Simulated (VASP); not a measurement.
# LiTi: structure and properties in VASP, part 2 of 3

Aim: relax LiTi, then compute properties on the relaxed cell. The cell is invented: other elements were put on sites of a known structure type. It may not be a known or stable phase.

VASP 6.6.1; SCAN; plane waves and PAW (Li_sv, Ti_sv); invented cell.

So far. Step 2 (Rough relaxation of the start cell): It ends with forces that vanish by symmetry and a pressure of -0.06 GPa.

The database entry behind the starting cell differs from later determinations by our own check (about 0.2 % short), so it need not match the best structure at ambient conditions.

## (3) Full relaxation (SCAN)

Properties are meant for the cell that this level of theory prefers, so cell and atoms are relaxed first (ISIF = 3) until forces and stress are small; EDIFFG sets the threshold.

INCAR reads:

```
SYSTEM = LiTi
PREC = Accurate
ENCUT = 650
EDIFF = 1E-06
NELM = 100
ISMEAR = 1
SIGMA = 0.2
LREAL = .FALSE.
ALGO = Normal
METAGGA = SCAN
LASPH = .TRUE.
NBANDS = 21
LORBIT = 11
LWAVE = .FALSE.
LCHARG = .FALSE.
KPAR = 2
IBRION = 2
NSW = 60
ISIF = 3
EDIFFG = -0.01
```

POSCAR reads:

```
LiTi
1.0
    4.4339709354      0.0000000020      0.0000000000
   -2.2169854594      3.8399314674      0.0000000000
    0.0000000000      0.0000000000      3.4771260891
Li Ti
2 2
Direct
    0.0000000000      0.0000000000      0.0000000000
    0.0000000000      0.0000000000      0.5000000000
    0.3333333300      0.6666666700      0.2500000000
    0.6666666700      0.3333333300      0.7500000000
```

KPOINTS reads:

```
Automatic mesh
0
Gamma
7 7 8
0 0 0
```

The projector-augmented-wave data sets are Li_sv and Ti_sv (PBE family, release 64).

On the command line:

```sh
$ mpirun -np 2 vasp_std
```

Log:

```text
[banner, memory and clock lines left out]
running    2 mpi-ranks, on    1 nodes
 distrk:  each k-point on    1 cores,    2 groups
 distr:  one band on    1 cores,    1 groups

 POSCAR found type information on POSCAR LiTi
 POSCAR found :  2 types and       4 ions
 [... a notice as in an earlier step ...]

 LDA part: xc-table for (None), standard interpolation
 POSCAR, INCAR and KPOINTS ok, starting setup
 FFT: planning ... GRIDC
 FFT: planning ... GRID_SOFT
 FFT: planning ... GRID
 WAVECAR not read
 entering main loop
       N       E                     dE             d eps       ncg     rms          rms(c)
DAV:   1     0.323868161982E+03    0.32387E+03   -0.17344E+04  1680   0.196E+03
DAV:   2     0.116027614238E+01   -0.32271E+03   -0.31588E+03  1705   0.525E+02
DAV:   3    -0.419511178379E+02   -0.43111E+02   -0.41847E+02  3280   0.141E+02
DAV:   4    -0.462413573657E+02   -0.42902E+01   -0.42411E+01  2491   0.470E+01
DAV:   5    -0.465486918794E+02   -0.30733E+00   -0.30710E+00  2674   0.106E+01    0.147E+01
DAV:   6    -0.339712995996E+02    0.12577E+02   -0.49362E+01  2287   0.579E+01    0.393E+00
DAV:   7    -0.336748880622E+02    0.29641E+00   -0.29772E+00  2206   0.125E+01    0.201E+00
DAV:   8    -0.337469131565E+02   -0.72025E-01   -0.56665E-01  2453   0.570E+00    0.713E-01
DAV:   9    -0.337373895375E+02    0.95236E-02   -0.50993E-02  2538   0.160E+00    0.398E-01
DAV:  10    -0.337425281802E+02   -0.51386E-02   -0.57804E-03  2146   0.724E-01    0.199E-01
DAV:  11    -0.337407257218E+02    0.18025E-02   -0.54516E-03  2704   0.531E-01    0.354E-02
DAV:  12    -0.337409767014E+02   -0.25098E-03   -0.28820E-04  2566   0.134E-01    0.131E-02
DAV:  13    -0.337411326657E+02   -0.15596E-03   -0.26449E-05  2434   0.427E-02    0.636E-03
DAV:  14    -0.337412533376E+02   -0.12067E-03   -0.91793E-06  1820   0.245E-02    0.190E-03
DAV:  15    -0.337412514802E+02    0.18574E-05   -0.96518E-07  1296   0.988E-03    0.673E-04
DAV:  16    -0.337412541362E+02   -0.26560E-05   -0.29253E-07  1195   0.566E-03    0.524E-04
DAV:  17    -0.337412514184E+02    0.27178E-05   -0.12925E-07  1080   0.366E-03    0.260E-04
DAV:  18    -0.337412526249E+02   -0.12065E-05   -0.71841E-08  1080   0.240E-03    0.106E-04
DAV:  19    -0.337412539474E+02   -0.13225E-05   -0.44055E-08  1070   0.181E-03    0.781E-05
DAV:  20    -0.337412537575E+02    0.18991E-06   -0.26549E-08  1055   0.126E-03
   1 F= -.33741254E+02 E0= -.33744122E+02  d E =-.337413E+02
 curvature:   0.00 expect dE= 0.000E+00 dE for cont linesearch  0.000E+00
 trial: gam= 0.00000 g(F)=  0.207E-41 g(S)=  0.538E-01 ort = 0.000E+00 (trialstep = 0.100E+01)
 search vector abs. value=  0.538E-01
 bond charge predicted
       N       E                     dE             d eps       ncg     rms          rms(c)
DAV:   1    -0.341959103099E+02   -0.45466E+00   -0.11659E+01  1970   0.441E+01    0.496E+00
DAV:   2    -0.338143041834E+02    0.38161E+00   -0.40501E+00  1948   0.182E+01    0.184E+00
DAV:   3    -0.337714436891E+02    0.42860E-01   -0.32170E-01  2184   0.433E+00    0.922E-01
DAV:   4    -0.337689651655E+02    0.24785E-02   -0.10082E-01  2663   0.180E+00    0.327E-01
DAV:   5    -0.337680069257E+02    0.95824E-03   -0.14178E-02  2151   0.969E-01    0.253E-01
DAV:   6    -0.337678113587E+02    0.19557E-03   -0.97224E-03  2206   0.776E-01    0.136E-01
DAV:   7    -0.337677584773E+02    0.52881E-04   -0.14368E-03  2446   0.317E-01    0.232E-02
DAV:   8    -0.337676217339E+02    0.13674E-03   -0.17364E-04  2695   0.957E-02    0.165E-02
DAV:   9    -0.337674334038E+02    0.18833E-03   -0.15409E-05  1979   0.396E-02    0.228E-03
DAV:  10    -0.337674021599E+02    0.31244E-04   -0.16025E-06  1599   0.953E-03    0.132E-03
DAV:  11    -0.337673862485E+02    0.15911E-04   -0.34093E-07  1000   0.592E-03    0.457E-04
DAV:  12    -0.337673864405E+02   -0.19198E-06   -0.12282E-07   935   0.277E-03
   2 F= -.33767386E+02 E0= -.33769944E+02  d E =-.261327E-01
[...]
3 F= -.33765256E+02 E0= -.33767722E+02  d E =-.240022E-01
[...]
4 F= -.33766953E+02 E0= -.33769469E+02  d E =-.256989E-01
[...]
5 F= -.33769636E+02 E0= -.33772144E+02  d E =-.268322E-02
[...]
6 F= -.33769711E+02 E0= -.33772219E+02  d E =-.275860E-02
 curvature:  -0.37 expect dE=-0.241E-04 dE for cont linesearch -0.886E-05
 ZBRENT: increasing intervall
 opt :   1.2426  next Energy=   -33.769715 (dE=-0.276E-02)
 bond charge predicted
       N       E                     dE             d eps       ncg     rms          rms(c)
DAV:   1    -0.337700145073E+02   -0.30352E-03   -0.11227E-02  1770   0.137E+00    0.134E-01
DAV:   2    -0.337699189192E+02    0.95588E-04   -0.19432E-03  1988   0.433E-01    0.532E-02
DAV:   3    -0.337697630098E+02    0.15591E-03   -0.17855E-04  2361   0.973E-02    0.239E-02
DAV:   4    -0.337697260855E+02    0.36924E-04   -0.61989E-05  2721   0.492E-02    0.106E-02
DAV:   5    -0.337697513660E+02   -0.25280E-04   -0.31493E-06  1660   0.162E-02    0.748E-03
DAV:   6    -0.337698079899E+02   -0.56624E-04   -0.23981E-06  1372   0.163E-02    0.964E-04
DAV:   7    -0.337698127205E+02   -0.47306E-05   -0.41076E-07   895   0.727E-03    0.336E-04
DAV:   8    -0.337698179522E+02   -0.52317E-05   -0.14721E-07   890   0.392E-03    0.276E-04
DAV:   9    -0.337698214803E+02   -0.35281E-05   -0.65836E-08   880   0.268E-03    0.159E-04
DAV:  10    -0.337698214828E+02   -0.24361E-08   -0.27575E-08   860   0.167E-03
   7 F= -.33769821E+02 E0= -.33772329E+02  d E =-.286884E-02
 curvature:  -0.15 expect dE=-0.706E-05 dE for cont linesearch -0.262E-05
 trial: gam= 0.00000 g(F)=  0.454E-42 g(S)=  0.479E-04 ort =-0.242E-03 (trialstep = 0.107E+01)
 search vector abs. value=  0.479E-04
 reached required accuracy - stopping structural energy minimisation
```

Wall time 27 min (2 MPI ranks of AMD EPYC 7R43, shared host); peak memory 0.46 GiB; 54 min of CPU time.

OUTCAR, selected parts (step 3):

```text
  LATTYP: Found a hexagonal cell.
 ALAT       =     4.4339709354
 C/A-ratio  =     0.7842013716

 Found     40 irreducible k-points:

   k-points           NKPTS =     40   k-points in BZ     NKDIM =     40   number of bands    NBANDS=     21

   dimension x,y,z NGX =    40 NGY =   40 NGZ =   30
   dimension x,y,z NGXF=    80 NGYF=   80 NGZF=   60

   ENCUT  =  650.0 eV  47.77 Ry    6.91 a.u.   9.22  9.22  7.23*2*pi/ulx,y,z

   NELECT =      30.0000    total number of electrons

 E-fermi :   5.3148

 k-point     1 :       0.0000    0.0000    0.0000
  band No.  band energies     occupation
    ...
     10     -29.2044      2.00000
     11       0.0287      2.00000
     12       4.0036      2.00000
     13       4.0037      2.00000
     14       4.1978      2.00000
     15       5.9764     -0.00003
     16       5.9764     -0.00003
     17       6.3307     -0.00000
     18       6.3308     -0.00000
     19       6.8911     -0.00000
    ...

 k-point     2 :       0.1429    0.0000    0.0000
  band No.  band energies     occupation
    ...
     10     -29.2095      2.00000
     11       0.1954      2.00000
     12       3.9567      2.00000
     13       4.1393      2.00000
     14       4.2354      2.00000
     15       5.8825     -0.00045
     16       6.0018     -0.00001
     17       6.2533     -0.00000
     18       6.3170     -0.00000
     19       6.8307     -0.00000
    ...

  Total       -0.0384910     -0.0384910      0.0317857     -0.0000000     -0.0000000      0.0000000
  in kB       -1.0103284     -1.0103284      0.8343232     -0.0000000     -0.0000000      0.0000000
  external PRESSURE =      -0.3954446 kB  Pullay stress =       0.0000000 kB

  energy-cutoff  :      650.00
  volume of cell :       61.04
      direct lattice vectors                 reciprocal lattice vectors
     4.526926430  0.000000002 -0.000000000     0.220900431  0.127536923 -0.000000000
    -2.263463207  3.920433287 -0.000000000    -0.000000000  0.255073847  0.000000000
     0.000000000 -0.000000000  3.439300185     0.000000000  0.000000000  0.290756824

 POSITION                                       TOTAL-FORCE (eV/Angst)
 -----------------------------------------------------------------------------------
     -2.26346      3.92043     -0.00000        -0.000000     -0.000000     -0.000000
     -2.26346      3.92043      1.71965        -0.000000     -0.000000     -0.000000
     -0.00000      2.61362      0.85983        -0.000000     -0.000000     -0.000000
      2.26346      1.30681      2.57948         0.000000      0.000000      0.000000
 -----------------------------------------------------------------------------------
    total drift:                                0.000000     -0.000000     -0.000000

  FREE ENERGIE OF THE ION-ELECTRON SYSTEM (eV)
  ---------------------------------------------------
  free  energy   TOTEN  =       -33.7698214828 eV

  energy  without entropy=      -33.7773440845  energy(sigma->0) =      -33.77232902

 total charge
# of ion       s       p       d       tot
------------------------------------------
    1        2.062   0.064   0.000   2.127
    2        2.062   0.064   0.000   2.127
    3        2.210   6.101   1.706  10.017
    4        2.210   6.101   1.706  10.017
--------------------------------------------------
tot          8.545  12.331   3.411  24.287

[... 3 parts as in an earlier step ...]

[... 7 further parts left out ...]
```

The steps of the relaxation:

```
step  energy less that of the first step (eV)  largest force (eV/Å)  pressure (GPa)  volume (Å³)
   1                                   0.0000                0.0000            2.47        59.20
   2                                  -0.0261                0.0000           -0.14        61.17
   3                                  -0.0240                0.0000           -0.93        61.76
   4                                  -0.0257                0.0000           -0.52        61.43
   5                                  -0.0284                0.0000           -0.14        61.11
   6                                  -0.0285                0.0000           -0.11        61.08
   7                                  -0.0286                0.0000           -0.04        61.04
```

```
conventional cell, symmetrised  before  after  change
                         a (Å)   4.434  4.527  +2.1 %
                         b (Å)   4.434  4.527  +2.1 %
                         c (Å)   3.477  3.439  -1.1 %
              volume (Å³/atom)   14.80  15.26  +3.1 %
```

The relaxed structure:

```
Li Ti
1.0
     4.52693    0.00000    0.00000
    -2.26346    3.92043    0.00000
     0.00000    0.00000    3.43930
Li Ti
2 2
Direct
  0.00000 0.00000 0.00000
  0.00000 0.00000 0.50000
  0.33333 0.66667 0.25000
  0.66667 0.33333 0.75000
```

This step gave:

- irreducible k-points: 40
- free energy (TOTEN): -33.77 eV
- energy at zero smearing: -33.77 eV
- Fermi energy: 5.315 eV
- pressure: -0.03954 GPa
- SCF cycles over all ionic steps: 86

It ends with forces that vanish by symmetry and a pressure of -0.04 GPa.

## (4) Second relaxation

The basis stayed that of the start cell while the cell moved. A rerun from the cell reached resets it; the error of the finite cutoff stays.

INCAR is that of step 3.

POSCAR reads:

```
LiTi
1.0
    4.5269264304      0.0000000023      0.0000000000
   -2.2634632065      3.9204332873      0.0000000000
    0.0000000000      0.0000000000      3.4393001853
Li Ti
2 2
Direct
    0.0000000000      0.0000000000      0.0000000000
    0.0000000000      0.0000000000      0.5000000000
    0.3333333300      0.6666666700      0.2500000000
    0.6666666700      0.3333333300      0.7500000000
```

KPOINTS is that of step 3.

On the command line:

```sh
$ mpirun -np 2 vasp_std
```

Log:

```text
[... set-up lines as in an earlier step ...]
 entering main loop
       N       E                     dE             d eps       ncg     rms          rms(c)
DAV:   1     0.321613816824E+03    0.32161E+03   -0.17035E+04  1680   0.193E+03
DAV:   2     0.710029422663E+00   -0.32090E+03   -0.31435E+03  1710   0.523E+02
DAV:   3    -0.420630755555E+02   -0.42773E+02   -0.41580E+02  3225   0.140E+02
DAV:   4    -0.463769263197E+02   -0.43139E+01   -0.42638E+01  2578   0.473E+01
DAV:   5    -0.466675601555E+02   -0.29063E+00   -0.29017E+00  2654   0.102E+01    0.145E+01
DAV:   6    -0.339654815124E+02    0.12702E+02   -0.50637E+01  2300   0.578E+01    0.392E+00
DAV:   7    -0.337070472413E+02    0.25843E+00   -0.30363E+00  2083   0.124E+01    0.202E+00
DAV:   8    -0.337745764653E+02   -0.67529E-01   -0.53550E-01  2512   0.553E+00    0.580E-01
DAV:   9    -0.337679935218E+02    0.65829E-02   -0.32580E-02  2428   0.138E+00    0.349E-01
DAV:  10    -0.337709134172E+02   -0.29199E-02   -0.48345E-03  2455   0.671E-01    0.192E-01
DAV:  11    -0.337713058552E+02   -0.39244E-03   -0.31565E-03  2298   0.476E-01    0.576E-02
DAV:  12    -0.337717791950E+02   -0.47334E-03   -0.27927E-04  2393   0.146E-01    0.282E-02
DAV:  13    -0.337721180851E+02   -0.33889E-03   -0.56342E-05  2870   0.675E-02    0.252E-02
DAV:  14    -0.337724796833E+02   -0.36160E-03   -0.11043E-04  2681   0.748E-02    0.346E-03
DAV:  15    -0.337724675341E+02    0.12149E-04   -0.11439E-05  2068   0.205E-02    0.144E-03
DAV:  16    -0.337724668339E+02    0.70018E-06   -0.50592E-07  1198   0.711E-03
   1 F= -.33772467E+02 E0= -.33774974E+02  d E =-.337725E+02
 curvature:   0.00 expect dE= 0.000E+00 dE for cont linesearch  0.000E+00
 trial: gam= 0.00000 g(F)=  0.603E-42 g(S)=  0.649E-04 ort = 0.000E+00 (trialstep = 0.100E+01)
 search vector abs. value=  0.649E-04
 bond charge predicted
       N       E                     dE             d eps       ncg     rms          rms(c)
DAV:   1    -0.337728242346E+02   -0.35670E-03   -0.11514E-02  1933   0.142E+00    0.134E-01
DAV:   2    -0.337727200536E+02    0.10418E-03   -0.26439E-03  2053   0.498E-01    0.606E-02
DAV:   3    -0.337725810022E+02    0.13905E-03   -0.20992E-04  2314   0.107E-01    0.261E-02
DAV:   4    -0.337725490610E+02    0.31941E-04   -0.62090E-05  2657   0.492E-02    0.102E-02
DAV:   5    -0.337725964932E+02   -0.47432E-04   -0.35043E-06  1693   0.193E-02    0.562E-03
DAV:   6    -0.337726360680E+02   -0.39575E-04   -0.27908E-06  1552   0.155E-02    0.214E-03
DAV:   7    -0.337726307960E+02    0.52720E-05   -0.72414E-07   975   0.902E-03    0.886E-04
DAV:   8    -0.337726349315E+02   -0.41355E-05   -0.39550E-07   965   0.512E-03    0.140E-03
DAV:   9    -0.337726376549E+02   -0.27235E-05   -0.12270E-07   925   0.400E-03    0.594E-04
DAV:  10    -0.337726387713E+02   -0.11164E-05   -0.37182E-08   930   0.195E-03    0.321E-04
DAV:  11    -0.337726406734E+02   -0.19022E-05   -0.17770E-08   915   0.133E-03    0.149E-04
DAV:  12    -0.337726418224E+02   -0.11489E-05   -0.10128E-08   910   0.936E-04    0.363E-05
DAV:  13    -0.337726421604E+02   -0.33800E-06   -0.49772E-09   915   0.637E-04
   2 F= -.33772642E+02 E0= -.33775158E+02  d E =-.175326E-03
 trial-energy change:   -0.000175  1 .order   -0.000033   -0.000065   -0.000001
 step:   1.0015(harm=  1.0220)  dis= 0.00000  next Energy=   -33.772642 (dE=-0.175E-03)
 reached required accuracy - stopping structural energy minimisation
```

Run time: 7.7 min. Hardware: 2 MPI ranks; peak memory 0.46 GiB; 15 min of CPU time.

From OUTCAR (step 4):

```text
  LATTYP: Found a hexagonal cell.
 ALAT       =     4.5269264304
 C/A-ratio  =     0.7597428936

 Found     40 irreducible k-points:

   ENCUT  =  650.0 eV  47.77 Ry    6.91 a.u.   9.41  9.41  7.15*2*pi/ulx,y,z

   NELECT =      30.0000    total number of electrons

 E-fermi :   5.3213

 k-point     1 :       0.0000    0.0000    0.0000
  band No.  band energies     occupation
    ...
     10     -29.1957      2.00000
     11       0.0351      2.00000
     12       4.0105      2.00000
     13       4.0106      2.00000
     14       4.2017      2.00000
     15       5.9851     -0.00003
     16       5.9851     -0.00003
     17       6.3362     -0.00000
     18       6.3363     -0.00000
     19       6.9026     -0.00000
    ...

 k-point     2 :       0.1429    0.0000    0.0000
  band No.  band energies     occupation
    ...
     10     -29.2009      2.00000
     11       0.2018      2.00000
     12       3.9638      2.00000
     13       4.1466      2.00000
     14       4.2400      2.00000
     15       5.8910     -0.00042
     16       6.0107     -0.00001
     17       6.2584     -0.00000
     18       6.3222     -0.00000
     19       6.8420     -0.00000
    ...

  Total       -0.0005303     -0.0005303      0.0026897     -0.0000000     -0.0000000      0.0000000
  in kB       -0.0139332     -0.0139332      0.0706637     -0.0000000     -0.0000000      0.0000000
  external PRESSURE =       0.0142658 kB  Pullay stress =       0.0000000 kB

  energy-cutoff  :      650.00
  volume of cell :       60.98
      direct lattice vectors                 reciprocal lattice vectors
     4.524245633  0.000000002  0.000000000     0.221031323  0.127612494  0.000000000
    -2.262122808  3.918111649  0.000000000    -0.000000000  0.255224988  0.000000000
     0.000000000  0.000000000  3.440281661     0.000000000  0.000000000  0.290673875

 POSITION                                       TOTAL-FORCE (eV/Angst)
 -----------------------------------------------------------------------------------
     -2.26212      3.91811      0.00000         0.000000      0.000000     -0.000000
     -2.26212      3.91811      1.72014         0.000000      0.000000     -0.000000
     -0.00000      2.61207      0.86007         0.000000     -0.000000     -0.000000
      2.26212      1.30604      2.58021        -0.000000      0.000000      0.000000
 -----------------------------------------------------------------------------------
    total drift:                                0.000000     -0.000000     -0.000000

  FREE ENERGIE OF THE ION-ELECTRON SYSTEM (eV)
  ---------------------------------------------------
  free  energy   TOTEN  =       -33.7726421604 eV

  energy  without entropy=      -33.7801910844  energy(sigma->0) =      -33.77515847

 total charge
# of ion       s       p       d       tot
------------------------------------------
    1        2.063   0.064   0.000   2.127
    2        2.063   0.064   0.000   2.127
    3        2.210   6.101   1.706  10.018
    4        2.210   6.101   1.706  10.018
--------------------------------------------------
tot          8.546  12.331   3.412  24.289

[... 6 parts as in an earlier step ...]

[... 6 further parts left out ...]
```

CONTCAR:

```
LiTi
   1.00000000000000
     4.5242456332022103    0.0000000022913269    0.0000000000000000
    -2.2621228079125895    3.9181116488310370    0.0000000000000000
     0.0000000000000000    0.0000000000000000    3.4402816606354629
  Li              Ti
     2     2
Direct
     0.0000000000000000    1.0000000000000000    0.0000000000000000
     0.0000000000000000    1.0000000000000000    0.5000000000000000
     0.3333333300000021    0.6666666699999979    0.2500000000000000
     0.6666666699999979    0.3333333300000021    0.7500000000000000
```

Little changed from the start: no atom moved by 0.005 Å and no cell edge by 0.1 %.

This step gave:

- energy at zero smearing: -33.78 eV
- Fermi energy: 5.321 eV
- pressure: 0.001427 GPa
- SCF cycles over all ionic steps: 29

It ends with forces that vanish by symmetry and a pressure of 0.00 GPa. The volume moved by only 0.09 %, so the volume is settled.

[end of part 2 of 3]

[Lines on the potential files, build, host, timing and source positions are cut from VASP's logs without a mark.]

[Logs are printed without paths, hosts, clocks, repeated set-up lines and the standing remarks that a program may print on its own settings, such as how far it seeks lower states.]

[Hosts, paths, dates, database ids (printed as entryN), source tags and the programs' standing remarks are cut or masked in the printed files.]

[A measured line is paired with the nearest computed mode of its activity, which favours agreement.]

[In band tables of VASP the shares of atoms and orbitals are scaled to a sum of 1 inside the atoms' spheres.]
